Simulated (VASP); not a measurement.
# Ba2YOsO6 (Fm-3m) in VASP: single point with PBEsol

Aim: the single point of Ba2YOsO6 with PBEsol.

All numbers are computed with VASP 6.6.1; they aren't measurements. Logs are shortened: lines on timing, memory, paths and dates and some standing lists are left out, and cuts for length are marked.

## 1. The cell of the first run

It takes space group Fm-3m (No. 225, cubic). The conventional cell has a = 8.467 Å, b = 8.467 Å, c = 8.467 Å, α = 90.00°, β = 90.00°, γ = 90.00°. Within 3.9 Å of Ba (site symmetry -43m) lie 12 O at 3.00 Å and 4 Os at 3.67 Å and 4 Y at 3.67 Å. Y (site symmetry m-3m) has 6 O at 2.24 Å within 3.0 Å. Os (site symmetry m-3m) has 6 O at 1.99 Å within 2.6 Å. Within 2.6 Å of O (site symmetry 4mm) lie 1 Os at 1.99 Å and 1 Y at 2.24 Å.

## 2. Single point, PBEsol, collinear spin, ferromagnetic start

Contents of INCAR:

```
ALGO = Normal ; EDIFF = 1E-6
ENCUT = 600 ; GGA = PS
GGA_COMPAT = False ; ISIF = 2
ISMEAR = 0 ; ISPIN = 2
LASPH = True ; LCHARG = False
LMAXMIX = 4 ; LORBIT = 11
LREAL = False ; LWAVE = False
MAGMOM = 0 0 0 1 0 0 0 0 0 0 ; NBANDS = 52
NELM = 200 ; PREC = Accurate
SIGMA = 0.05
```

Contents of KPOINTS:

```
k-points
0
Gamma
  6 6 6
```

Contents of POSCAR:

```
Ba2YOsO6
1.0
    0.0000000000      4.2336900000      4.2336900000
    4.2336900000      0.0000000000      4.2336900000
    4.2336900000      4.2336900000      0.0000000000
Ba Y Os O
2 1 1 6
Direct
    0.7500000000      0.7500000000      0.7500000000
    0.2500000000      0.2500000000      0.2500000000
    0.5000000000      0.5000000000      0.5000000000
    0.0000000000      0.0000000000      0.0000000000
    0.7650220000      0.7650220000      0.2349780000
    0.2349780000      0.7650220000      0.2349780000
    0.7650220000      0.2349780000      0.2349780000
    0.2349780000      0.2349780000      0.7650220000
    0.7650220000      0.2349780000      0.7650220000
    0.2349780000      0.7650220000      0.7650220000
```

Potentials or basis: VASP PAW PBE potentials, release 64 (Ba_sv, Y_sv, Os, O).

Run with:

```console
> cat potpaw_PBE.64/Ba_sv/POTCAR potpaw_PBE.64/Y_sv/POTCAR potpaw_PBE.64/Os/POTCAR potpaw_PBE.64/O/POTCAR > POTCAR
> mpirun -np 1 vasp_std > vasp.out
```

OUTCAR:

```text
EDIFF = 1E-6
   ENCUT = 600
   GGA = PS
   ISIF = 2
   ISMEAR = 0
   ISPIN = 2
   LASPH = True
   LORBIT = 11
   LREAL = False
   NELM = 200
   PREC = Accurate

 ion  position               nearest neighbor table
   1  0.750  0.750  0.750-   5 3.00   9 3.00  10 3.00   5 3.00   6 3.00   7 3.00   7 3.00   8 3.00
                             9 3.00   6 3.00   8 3.00  10 3.00   3 3.67   4 3.67   3 3.67   3 3.67
   2  0.250  0.250  0.250-   5 3.00   7 3.00   9 3.00   5 3.00   6 3.00  10 3.00   8 3.00   9 3.00
                            10 3.00   6 3.00   7 3.00   8 3.00   4 3.67   3 3.67   4 3.67   4 3.67
   3  0.500  0.500  0.500-   5 2.24   6 2.24   7 2.24   8 2.24   9 2.24  10 2.24   1 3.67   2 3.67
                             2 3.67   2 3.67   2 3.67   1 3.67   1 3.67   1 3.67
   4  0.000  0.000  0.000-   5 1.99   6 1.99   7 1.99   8 1.99   9 1.99  10 1.99   1 3.67   2 3.67
                             1 3.67   1 3.67   1 3.67   2 3.67   2 3.67   2 3.67
   5  0.765  0.765  0.235-   4 1.99   3 2.24   1 3.00   1 3.00   2 3.00   2 3.00
   6  0.235  0.765  0.235-   4 1.99   3 2.24   2 3.00   1 3.00   1 3.00   2 3.00
   7  0.765  0.235  0.235-   4 1.99   3 2.24   2 3.00   1 3.00   1 3.00   2 3.00
   8  0.235  0.235  0.765-   4 1.99   3 2.24   2 3.00   1 3.00   1 3.00   2 3.00
   9  0.765  0.235  0.765-   4 1.99   3 2.24   1 3.00   1 3.00   2 3.00   2 3.00
  10  0.235  0.765  0.765-   4 1.99   3 2.24   1 3.00   1 3.00   2 3.00   2 3.00

  LATTYP: Found a face centered cubic cell.
 ALAT       =     8.4673800000

  Lattice vectors:

 A1 = (   0.0000000000,   4.2336900000,   4.2336900000)
 A2 = (   4.2336900000,   0.0000000000,   4.2336900000)
 A3 = (   4.2336900000,   4.2336900000,   0.0000000000)

Analysis of symmetry for initial positions (statically):
=====================================================================
 Subroutine PRICEL returns:
 Original cell was already a primitive cell.

 Routine SETGRP: Setting up the symmetry group for a
 face centered cubic supercell.

 Subroutine GETGRP returns: Found 48 space group operations
 (whereof 48 operations were pure point group operations)
 out of a pool of 48 trial point group operations.

The static configuration has the point symmetry O_h .

Analysis of symmetry for dynamics (positions and initial velocities):
=====================================================================
 Subroutine PRICEL returns:
 Original cell was already a primitive cell.

 Routine SETGRP: Setting up the symmetry group for a
 face centered cubic supercell.

 Subroutine GETGRP returns: Found 48 space group operations
 (whereof 48 operations were pure point group operations)
 out of a pool of 48 trial point group operations.

The dynamic configuration has the point symmetry O_h .

Analysis of structural, dynamic, and magnetic symmetry:
=====================================================================
 Subroutine PRICEL returns:
 Original cell was already a primitive cell.

 Routine SETGRP: Setting up the symmetry group for a
 face centered cubic supercell.

 Subroutine GETGRP returns: Found 48 space group operations
 (whereof 48 operations were pure point group operations)
 out of a pool of 48 trial point group operations.

The overall configuration has the point symmetry O_h .

 Subroutine INISYM returns: Found 48 space group operations
 (whereof 48 operations are pure point group operations),
 and found     1 'primitive' translations

----------------------------------------------------------------------------------------

                                     Primitive cell

  volume of cell :     151.7704

  direct lattice vectors                    reciprocal lattice vectors
     0.000000000  4.233690000  4.233690000    -0.118100286  0.118100286  0.118100286
     4.233690000  0.000000000  4.233690000     0.118100286 -0.118100286  0.118100286
     4.233690000  4.233690000  0.000000000     0.118100286  0.118100286 -0.118100286

  length of vectors
     5.987341817  5.987341817  5.987341817     0.204555696  0.204555696  0.204555696

  position of ions in fractional coordinates (direct lattice)
     0.750000000  0.750000000  0.750000000
     0.250000000  0.250000000  0.250000000
     0.500000000  0.500000000  0.500000000
[... 81 lines left out ...]
   ENCUT  =  600.0 eV  44.10 Ry    6.64 a.u.  11.96 11.96 11.96*2*pi/ulx,y,z
   NELM   =    200;   NELMIN=  2; NELMDL= -5     # of ELM steps
   EDIFF  = 0.1E-05   stopping-criterion for ELM
   LREAL  =      F    real-space projection
   EDIFFG = 0.1E-04   stopping-criterion for IOM
   NSW    =      0    number of steps for IOM
   IBRION =     -1    ionic relax: 0-MD 1-quasi-New 2-CG
   NFREE  =      0    steps in history (QN), initial steepest desc. (CG)
   ISIF   =      2    stress and relaxation
   ISYM   =      2    0-nonsym 1-usesym 2-fastsym
   POTIM  = 0.5000    time-step for ionic-motion
   TEBEG  =    0.0;   TEEND  =   0.0 temperature during run
   PSTRESS=    0.0 pullay stress
   NELECT =      75.0000    total number of electrons
   NUPDOWN=      -1.0000    fix difference up-down
   EMIN   =  10.00;   EMAX   =-10.00  energy-range for DOS
   EFERMI =   0.00;   METHOD = LEGACY
   ISMEAR =     0;   SIGMA  =   0.05  broadening in eV -4-tet -1-fermi 0-gaus
   EFERMI_NEDOS =   21; number of points for ismear=-14 and -15
   IALGO  =     38    algorithm
   IMIX   =      4    mixing-type and parameters
     AMIX     =   0.40;   BMIX     =  1.00
     AMIX_MAG =   1.60;   BMIX_MAG =  1.00
  volume/ion in A,a.u.               =      15.18       102.42
  Fermi-wavevector in a.u.,A,eV,Ry     =   1.294294  2.445861 22.792431  1.675196
  Thomas-Fermi vector in A             =   2.425886
   LORBIT       =     11    0 simple, 1 ext, 2 COOP (PROOUT), +10 PAW based schemes
   GGA     = PS    functional components
   LHFCALC =     F    Hartree Fock is set to
   AEXX    =    0.0000 exact exchange contribution
   IVDW    =     0    specifies the selected vdW correction
   LEPSILON=     F    determine dielectric tensor
   LRPA    =     F    only Hartree local field effects (RPA)
 spin polarized calculation
 Gauss-broadening in eV      SIGMA  =   0.05
  energy-cutoff  :      600.00
  volume of cell :      151.77
 maximum number of plane-waves:      5084
   NGX = 23   NGY = 23   NGZ = 23

 number of electron      74.9999991 magnetization       2.9012173

 Free energy of the ion-electron system (eV)
  ---------------------------------------------------
  ext. energy  EPLUGINS =         0.00000000
  ---------------------------------------------------
  free energy    TOTEN  =       -79.71567138 eV

  energy without entropy =      -79.71366691  energy(sigma->0) =      -79.71466915

 E-fermi :   3.8230     XC(G=0): -10.8581

 val. band max:        3.8222466362   @ k =  -0.3333   0.5000   0.1667
 cond. band min:       3.8308457674   @ k =   0.5000   0.5000   0.0000
 fundamental gap:      0.0085991312
 Fermi energy:         3.8230378062

 spin component 1

 k-point     1 :       0.0000    0.0000    0.0000
  band No.  band energies     occupation
      1     -37.4807      1.00000
      2     -23.2021      1.00000
      3     -23.0853      1.00000
      4     -17.9934      1.00000
      5     -17.9934      1.00000
      6     -17.9934      1.00000
[... 821 lines left out ...]
     48       9.1781      0.00000
     49       9.7507      0.00000
 Fermi energy:         3.8230378062

 spin component 2

 k-point     1 :       0.0000    0.0000    0.0000
  band No.  band energies     occupation
      1     -37.4687      1.00000
      2     -23.1894      1.00000
      3     -23.0747      1.00000
      4     -17.9584      1.00000
      5     -17.9584      1.00000
      6     -17.9584      1.00000
[... 821 lines left out ...]
     48       9.3131      0.00000
     49       9.8588      0.00000
 [bands above 49 left out]

------------------------ aborting loop because EDIFF is reached ----------------------------------------

  FORCE on cell =-STRESS in cart. coord.  units (eV):
  Direction    XX          YY          ZZ          XY          YZ          ZX
  --------------------------------------------------------------------------------------
  -------------------------------------------------------------------------------------
  Total       -5.7584764     -5.7584764     -5.7584764      0.0000000      0.0000000     -0.0000000
  in kB      -60.7898419    -60.7898419    -60.7898419      0.0000000      0.0000000     -0.0000000
  external PRESSURE =     -60.7898419 kB  Pullay stress =       0.0000000 kB

 VOLUME and BASIS-vectors are now :
 -----------------------------------------------------------------------------
  energy-cutoff  :      600.00
  volume of cell :      151.77
      direct lattice vectors                 reciprocal lattice vectors
     0.000000000  4.233690000  4.233690000    -0.118100286  0.118100286  0.118100286
     4.233690000  0.000000000  4.233690000     0.118100286 -0.118100286  0.118100286
     4.233690000  4.233690000  0.000000000     0.118100286  0.118100286 -0.118100286

 POSITION                                       TOTAL-FORCE (eV/Angst)
 -----------------------------------------------------------------------------------
      6.35054      6.35054      6.35054        -0.000000     -0.000000      0.000000
      2.11685      2.11685      2.11685         0.000000     -0.000000      0.000000
      4.23369      4.23369      4.23369         0.000000     -0.000000      0.000000
      0.00000      0.00000      0.00000         0.000000     -0.000000      0.000000
      4.23369      4.23369      6.47773         0.000000     -0.000000      0.049348
      4.23369      1.98965      4.23369         0.000000     -0.049348      0.000000
      1.98965      4.23369      4.23369        -0.049348     -0.000000      0.000000
      4.23369      4.23369      1.98965         0.000000     -0.000000     -0.049348
      4.23369      6.47773      4.23369         0.000000      0.049348      0.000000
      6.47773      4.23369      4.23369         0.049348     -0.000000      0.000000
 -----------------------------------------------------------------------------------
    total drift:                                0.000000      0.000000     -0.000000

  FREE ENERGIE OF THE ION-ELECTRON SYSTEM (eV)
  ---------------------------------------------------
  free  energy   TOTEN  =       -79.7156713845 eV

  energy  without entropy=      -79.7136669098  energy(sigma->0) =      -79.71466915

 total charge

# of ion       s       p       d       f       tot
--------------------------------------------------
    1        1.994   5.608   0.253   0.000   7.855
    2        1.994   5.608   0.253   0.000   7.855
    3        2.182   6.538   1.087   0.179   9.986
    4        0.604   0.892   5.714   0.000   7.210
    5        1.550   3.423   0.000   0.000   4.974
    6        1.550   3.423   0.000   0.000   4.974
    7        1.550   3.423   0.000   0.000   4.974
    8        1.550   3.423   0.000   0.000   4.974
    9        1.550   3.423   0.000   0.000   4.974
   10        1.550   3.423   0.000   0.000   4.974
--------------------------------------------------
tot         16.076  39.187   7.308   0.179  62.751

 magnetization (x)

# of ion       s       p       d       f       tot
--------------------------------------------------
    1        0.002   0.004   0.012   0.000   0.018
    2        0.002   0.004   0.012   0.000   0.018
    3       -0.002  -0.004   0.030   0.007   0.031
    4        0.015   0.012   1.896   0.000   1.922
    5        0.001   0.102   0.000   0.000   0.103
    6        0.001   0.102   0.000   0.000   0.103
    7        0.001   0.102   0.000   0.000   0.103
    8        0.001   0.102   0.000   0.000   0.103
    9        0.001   0.102   0.000   0.000   0.103
   10        0.001   0.102   0.000   0.000   0.103
--------------------------------------------------
tot          0.024   0.627   1.950   0.007   2.607
```

Run time: 13 min. Hardware: 1 thread of Intel Xeon 8259CL, shared host; peak memory 0.59 GiB.

Results:

```yaml
Free_energy: -79.7157 eV
Pressure: -6.1 GPa
Largest_force: 0.049 eV/Å
Net_moment: 2.90 μB per cell
Site_moments: Ba +0.02; Y +0.03; Os +1.92; O +0.10 μB
Valence_electrons_inside_the_program's_atomic_spheres: Ba 7.86; Y 9.99; Os 7.21; O 4.97
```

Forces in eV/Å, atoms in the order of the input:
```
Ba   0.000  0.000  0.000
Ba   0.000  0.000  0.000
Y    0.000  0.000  0.000
Os   0.000  0.000  0.000
O    0.000  0.000  0.049
O    0.000 -0.049  0.000
O   -0.049  0.000  0.000
O    0.000  0.000 -0.049
O    0.000  0.049  0.000
O    0.049  0.000  0.000
```

Caveat: the PAW data sets were made with another functional, which shifts forces and pressure a little; spin-orbit coupling is left out, which moves the levels of the heavy elements.
